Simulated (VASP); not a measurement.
FeCl4:

```
Fe Cl
1.0
     3.83694   -4.60143    0.00000
     3.83694    4.60143    0.00000
     0.00000    0.00000    3.49635
Fe Cl
1 4
Direct
  0.50000 0.50000 0.50000
  0.73274 0.26726 0.50000
  0.28356 0.28356 0.00000
  0.71644 0.71644 0.00000
  0.26726 0.73274 0.50000
```

The cell comes from a database or a generator and needn't be the stable form of this composition.

Program: VASP 6.6.1. Alike in all runs: task electric field gradients; spin collinear, ferromagnetic start; cell as given; smearing fermi-dirac 0.02 eV. Hardware: 1 thread of Intel(R) Xeon(R) Platinum 8488C (Sapphire Rapids), with other jobs on the host.

Question: Order these runs on this cell by their wall time, lowest first.
A. level PBEsol+U; potentials or basis VASP PAW PBE potentials, release 64 (Fe, Cl); U Fe d U = 4.0 eV; k mesh 4 × 4 × 6; cutoff (eV) 300; mesh quality not flagged
B. level LDA+U; potentials or basis VASP PAW LDA potentials, release 64 (Fe, Cl); U Fe d U = 4.0 eV; k mesh 4 × 4 × 6; cutoff (eV) 520; mesh quality not flagged
C. level LDA; potentials or basis VASP PAW LDA potentials, release 64 (Fe, Cl); k mesh 2 × 2 × 3; cutoff (eV) 300; mesh quality coarse

Answer: C (11 s), A (65 s), B (140 s).

Caveats: some runs use coarse meshes; a cell with one magnetic atom can't hold antiferromagnetic order, which such compounds often take.
